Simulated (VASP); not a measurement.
# Si (I4/mmm) in VASP: single point with PBE

Aim: the single point of Si with PBE.

All numbers are computed with VASP 6.6.1; they aren't measurements. Logs are shortened: lines on timing, memory, paths and dates and some standing lists are left out, and cuts for length are marked.

**1. The crystal as given**

Symmetry: I4/mmm, No. 139, tetragonal system. The conventional cell has a = 7.021 Å, b = 7.021 Å, c = 3.450 Å, α = 90.00°, β = 90.00°, γ = 90.00°. Around Si (site symmetry m2m) lie 4 Si at 2.23 to 2.51 Å.

This isn't the form of Si at room conditions, which is diamond.

**2. Single point, PBE**

The input, INCAR:

```
PREC = Accurate
ENCUT = 520
EDIFF = 1E-6
ISMEAR = 0
SIGMA = 0.03
LREAL = False
LASPH = True
NELM = 80
ALGO = Normal
ISIF = 2
LWAVE = False
LCHARG = False
GGA = PE
NBANDS = 16
```

The input, KPOINTS:

```
Automatic mesh
0
Gamma
  4 4 4
```

The input, POSCAR:

```
Si
1.0
   -3.5105624357      3.5105624357      1.7249895509
    3.5105624357     -3.5105624357      1.7249895509
    3.5105624357      3.5105624357     -1.7249895509
Si
4
Direct
    0.1788010600      0.1788010600      0.3576021200
    0.8211989400      0.8211989400      0.6423978800
    0.1788010600      0.8211989400      0.0000000000
    0.8211989400      0.1788010600      0.0000000000
```

Potentials or basis: VASP PAW PBE potentials, release 64 (Si).

Run with:

```
> cat potpaw_PBE.64/Si/POTCAR > POTCAR
> mpirun -np 1 vasp_std > vasp.out
```

OUTCAR:

```text
PREC = Accurate
   ENCUT = 520
   EDIFF = 1E-6
   ISMEAR = 0
   LREAL = False
   LASPH = True
   NELM = 80
   ISIF = 2
   GGA = PE

 ion  position               nearest neighbor table
   1  0.179  0.179  0.358-   2 2.23   2 2.23   3 2.51   4 2.51
   2  0.821  0.821  0.642-   1 2.23   1 2.23   4 2.51   3 2.51
   3  0.179  0.821  0.000-   4 2.23   4 2.23   2 2.51   1 2.51
   4  0.821  0.179  0.000-   3 2.23   3 2.23   2 2.51   1 2.51

  LATTYP: Found a body centered tetragonal cell.
 ALAT       =     7.0211248714
 C/A-ratio  =     0.4913712781

  Lattice vectors:

 A1 = (  -3.5105624357,   3.5105624357,   1.7249895509)
 A2 = (   3.5105624357,  -3.5105624357,   1.7249895509)
 A3 = (   3.5105624357,   3.5105624357,  -1.7249895509)

Analysis of symmetry for initial positions (statically):
=====================================================================
 Subroutine PRICEL returns:
 Original cell was already a primitive cell.

 Routine SETGRP: Setting up the symmetry group for a
 body centered tetragonal supercell.

 Subroutine GETGRP returns: Found 16 space group operations
 (whereof 16 operations were pure point group operations)
 out of a pool of 16 trial point group operations.

The static configuration has the point symmetry D_4h.

Analysis of symmetry for dynamics (positions and initial velocities):
=====================================================================
 Subroutine PRICEL returns:
 Original cell was already a primitive cell.

 Routine SETGRP: Setting up the symmetry group for a
 body centered tetragonal supercell.

 Subroutine GETGRP returns: Found 16 space group operations
 (whereof 16 operations were pure point group operations)
 out of a pool of 16 trial point group operations.

The dynamic configuration has the point symmetry D_4h.

 Subroutine INISYM returns: Found 16 space group operations
 (whereof 16 operations are pure point group operations),
 and found     1 'primitive' translations

----------------------------------------------------------------------------------------

                                     Primitive cell

  volume of cell :      85.0354

  direct lattice vectors                    reciprocal lattice vectors
    -3.510562436  3.510562436  1.724989551     0.000000000  0.142427320  0.289856828
     3.510562436 -3.510562436  1.724989551     0.142427320  0.000000000  0.289856828
     3.510562436  3.510562436 -1.724989551     0.142427320  0.142427320  0.000000000

  length of vectors
     5.255824025  5.255824025  5.255824025     0.322959010  0.322959010  0.201422648

  position of ions in fractional coordinates (direct lattice)
     0.178801060  0.178801060  0.357602120
     0.821198940  0.821198940  0.642397880
     0.178801060  0.821198940  0.000000000
     0.821198940  0.178801060  0.000000000

  ion indices of the primitive-cell ions
   primitive index   ion index
                 1           1
                 2           2
                 3           3
                 4           4

----------------------------------------------------------------------------------------

 KPOINTS: Automatic mesh

Automatic generation of k-mesh.
 Grid dimensions read from file:
 generate k-points for:    4    4    4

 Generating k-lattice:

  Cartesian coordinates                     Fractional coordinates (reciprocal lattice)
     0.000000000  0.035606830  0.072464207     0.250000000  0.000000000  0.000000000
     0.035606830  0.000000000  0.072464207     0.000000000  0.250000000  0.000000000
     0.035606830  0.035606830  0.000000000     0.000000000  0.000000000  0.250000000

  Length of vectors
     0.080739753  0.080739753  0.050355662

  Shift w.r.t. Gamma in fractional coordinates (k-lattice)
     0.000000000  0.000000000  0.000000000

 Subroutine IBZKPT returns following result:
 ===========================================

 Found     13 irreducible k-points:

 Following reciprocal coordinates:
            Coordinates               Weight
  0.000000  0.000000  0.000000      1.000000
  0.250000 -0.000000  0.000000      8.000000
  0.500000 -0.000000  0.000000      4.000000
  0.250000  0.250000  0.000000      8.000000
  0.500000  0.250000  0.000000     16.000000
 -0.250000  0.250000  0.000000      4.000000
  0.500000  0.500000  0.000000      2.000000
  0.250000  0.250000  0.250000      2.000000
 -0.250000  0.250000  0.250000      4.000000
  0.500000  0.500000  0.250000      4.000000
 -0.250000  0.500000  0.250000      8.000000
 -0.250000 -0.250000  0.250000      2.000000
  0.500000  0.500000  0.500000      1.000000
   k-points           NKPTS =     13   k-points in BZ     NKDIM =     13   number of bands    NBANDS=     16
   number of dos      NEDOS =    301   number of ions     NIONS =      4
   total plane-waves  NPLWV =  64000
   dimension x,y,z NGX =    40 NGY =   40 NGZ =   40
   dimension x,y,z NGXF=    80 NGYF=   80 NGZF=   80
   ions per type =               4
   NGX,Y,Z   is equivalent  to a cutoff of  12.65, 12.65, 12.65 a.u.
   NGXF,Y,Z  is equivalent  to a cutoff of  25.30, 25.30, 25.30 a.u.
 SYSTEM =  unknown system
   PREC   = accura    normal or accurate (medium, high low for compatibility)
   ISTART =      0    job   : 0-new  1-cont  2-samecut
   ICHARG =      2    charge: 1-file 2-atom 10-const
   ISPIN  =      1    spin polarized calculation?
   LNONCOLLINEAR =      F non collinear calculations
   LSORBIT =      F    spin-orbit coupling
   LASPH  =      T    aspherical Exc in radial PAW
   ENCUT  =  520.0 eV  38.22 Ry    6.18 a.u.   9.77  9.77  9.77*2*pi/ulx,y,z
   NELM   =     80;   NELMIN=  2; NELMDL= -5     # of ELM steps
   EDIFF  = 0.1E-05   stopping-criterion for ELM
   LREAL  =      F    real-space projection
   EDIFFG = 0.1E-04   stopping-criterion for IOM
   NSW    =      0    number of steps for IOM
   IBRION =     -1    ionic relax: 0-MD 1-quasi-New 2-CG
   NFREE  =      0    steps in history (QN), initial steepest desc. (CG)
   ISIF   =      2    stress and relaxation
   ISYM   =      2    0-nonsym 1-usesym 2-fastsym
   POTIM  = 0.5000    time-step for ionic-motion
   TEBEG  =    0.0;   TEEND  =   0.0 temperature during run
   PSTRESS=    0.0 pullay stress
   NELECT =      16.0000    total number of electrons
   NUPDOWN=      -1.0000    fix difference up-down
   EMIN   =  10.00;   EMAX   =-10.00  energy-range for DOS
   EFERMI =   0.00;   METHOD = LEGACY
   ISMEAR =     0;   SIGMA  =   0.03  broadening in eV -4-tet -1-fermi 0-gaus
   EFERMI_NEDOS =   21; number of points for ismear=-14 and -15
   IALGO  =     38    algorithm
   IMIX   =      4    mixing-type and parameters
     AMIX     =   0.40;   BMIX     =  1.00
     AMIX_MAG =   1.60;   BMIX_MAG =  1.00
  volume/ion in A,a.u.               =      21.26       143.46
  Fermi-wavevector in a.u.,A,eV,Ry     =   0.938098  1.772748 11.973506  0.880028
  Thomas-Fermi vector in A             =   2.065276
   LORBIT       =      0    0 simple, 1 ext, 2 COOP (PROOUT), +10 PAW based schemes
   GGA     = PE    functional components
   LHFCALC =     F    Hartree Fock is set to
   AEXX    =    0.0000 exact exchange contribution
   IVDW    =     0    specifies the selected vdW correction
   LEPSILON=     F    determine dielectric tensor
   LRPA    =     F    only Hartree local field effects (RPA)
 non-spin polarized calculation
 Gauss-broadening in eV      SIGMA  =   0.03
  energy-cutoff  :      520.00
  volume of cell :       85.04
 maximum number of plane-waves:      2323
   NGX = 19   NGY = 19   NGZ = 19

 number of electron      16.0000000 magnetization

 Free energy of the ion-electron system (eV)
  ---------------------------------------------------
  ext. energy  EPLUGINS =         0.00000000
  ---------------------------------------------------
  free energy    TOTEN  =       -20.33708252 eV

  energy without entropy =      -20.33623989  energy(sigma->0) =      -20.33666120

 E-fermi :   5.5164     XC(G=0):  -9.0708

 val. band max:        5.5021240232   @ k =   0.5000   0.5000   0.2500
 cond. band min:       5.6584526595   @ k =  -0.2500   0.2500   0.0000
 fundamental gap:      0.1563286363
 Fermi energy:         5.5164321115

 k-point     1 :       0.0000    0.0000    0.0000
  band No.  band energies     occupation
      1      -6.6551      2.00000
      2      -3.5274      2.00000
      3      -0.2697      2.00000
      4      -0.2697      2.00000
      5       1.6338      2.00000
      6       4.9620      2.00000
[... 8 lines left out ...]
     15      12.6021      0.00000
     16      13.0362      0.00000

 k-point     2 :       0.2500   -0.0000    0.0000
  band No.  band energies     occupation
      1      -5.8207      2.00000
      2      -3.1504      2.00000
      3      -0.6299      2.00000
      4       0.4733      2.00000
      5       1.9152      2.00000
      6       2.1133      2.00000
[... 8 lines left out ...]
     15      12.4549      0.00000
     16      12.8795      0.00000

 k-point     3 :       0.5000   -0.0000    0.0000
  band No.  band energies     occupation
      1      -3.9690      2.00000
      2      -2.6449      2.00000
      3      -2.0105      2.00000
      4      -1.1238      2.00000
      5       1.0570      2.00000
      6       2.0153      2.00000
[... 8 lines left out ...]
     15      10.8552      0.00000
     16      12.8371      0.00000

 k-point     4 :       0.2500    0.2500    0.0000
  band No.  band energies     occupation
      1      -3.9860      2.00000
      2      -2.3804      2.00000
      3      -2.2926      2.00000
      4      -1.1320      2.00000
      5       0.9736      2.00000
      6       2.8040      2.00000
[... 8 lines left out ...]
     15      11.3515      0.00000
     16      12.0704      0.00000
[... 115 lines left out ...]
 k-point    11 :      -0.2500    0.5000    0.2500
  band No.  band energies     occupation
      1      -4.7643      2.00000
      2      -4.1442      2.00000
      3      -2.4815      2.00000
      4       1.0718      2.00000
      5       1.3935      2.00000
      6       2.3669      2.00000
[... 8 lines left out ...]
     15      11.3644      0.00000
     16      11.7988      0.00000

 k-point    12 :      -0.2500   -0.2500    0.2500
  band No.  band energies     occupation
      1      -4.1106      2.00000
      2      -2.2234      2.00000
      3      -2.2234      2.00000
      4      -0.6496      2.00000
      5       0.2794      2.00000
      6       2.7079      2.00000
[... 8 lines left out ...]
     15      10.2833      0.00000
     16      10.2833      0.00000

 k-point    13 :       0.5000    0.5000    0.5000
  band No.  band energies     occupation
      1      -5.0069      2.00000
      2      -5.0069      2.00000
      3      -3.3446      2.00000
      4       0.4074      2.00000
      5       3.9535      2.00000
      6       5.0251      2.00000
[... 8 lines left out ...]
     15      11.0734      0.00000
     16      11.5844      0.00000

------------------------ aborting loop because EDIFF is reached ----------------------------------------

  FORCE on cell =-STRESS in cart. coord.  units (eV):
  Direction    XX          YY          ZZ          XY          YZ          ZX
  --------------------------------------------------------------------------------------
  -------------------------------------------------------------------------------------
  Total       -2.9824341     -2.9824341     12.5279221      0.0000000      0.0000000      0.0000000
  in kB      -56.1929170    -56.1929170    236.0422595      0.0000000      0.0000000      0.0000000
  external PRESSURE =      41.2188085 kB  Pullay stress =       0.0000000 kB

 VOLUME and BASIS-vectors are now :
 -----------------------------------------------------------------------------
  energy-cutoff  :      520.00
  volume of cell :       85.04
      direct lattice vectors                 reciprocal lattice vectors
    -3.510562436  3.510562436  1.724989551     0.000000000  0.142427320  0.289856828
     3.510562436 -3.510562436  1.724989551     0.142427320  0.000000000  0.289856828
     3.510562436  3.510562436 -1.724989551     0.142427320  0.142427320  0.000000000

 POSITION                                       TOTAL-FORCE (eV/Angst)
 -----------------------------------------------------------------------------------
      1.25538      1.25538     -0.00000        -1.318192     -1.318192      0.000000
      2.25518      2.25518      1.72499         1.318192      1.318192     -0.000000
      2.25518     -2.25518      1.72499         1.318192     -1.318192     -0.000000
     -2.25518      2.25518      1.72499        -1.318192      1.318192      0.000000
 -----------------------------------------------------------------------------------
    total drift:                               -0.000000     -0.000000      0.000000

  FREE ENERGIE OF THE ION-ELECTRON SYSTEM (eV)
  ---------------------------------------------------
  free  energy   TOTEN  =       -20.3370825197 eV

  energy  without entropy=      -20.3362398873  energy(sigma->0) =      -20.33666120
```

It took 13 s on 1 thread of Intel Xeon Platinum 8559C (Emerald Rapids), shared host; peak memory 0.22 GiB.

Results:

```yaml
Free_energy: -20.3371 eV
Pressure: 4.1 GPa
Largest_force: 1.864 eV/Å
Band_gap_on_the_k_mesh: none (metal or under the smearing width)
```

Forces in eV/Å, atoms in the order of the input:
```
Si  -1.318 -1.318  0.000
Si   1.318  1.318  0.000
Si   1.318 -1.318  0.000
Si  -1.318  1.318  0.000
```

Stress tensor (GPa, compression positive):
```
-5.62  0.00  0.00
 0.00 -5.62  0.00
 0.00  0.00 23.60
```

Caveat: the k mesh is coarse (spacing up to 0.51 Å⁻¹), so the values aren't converged; forces of over 1 eV/Å show positions far from the minimum, so gaps and moduli don't describe the material at rest.
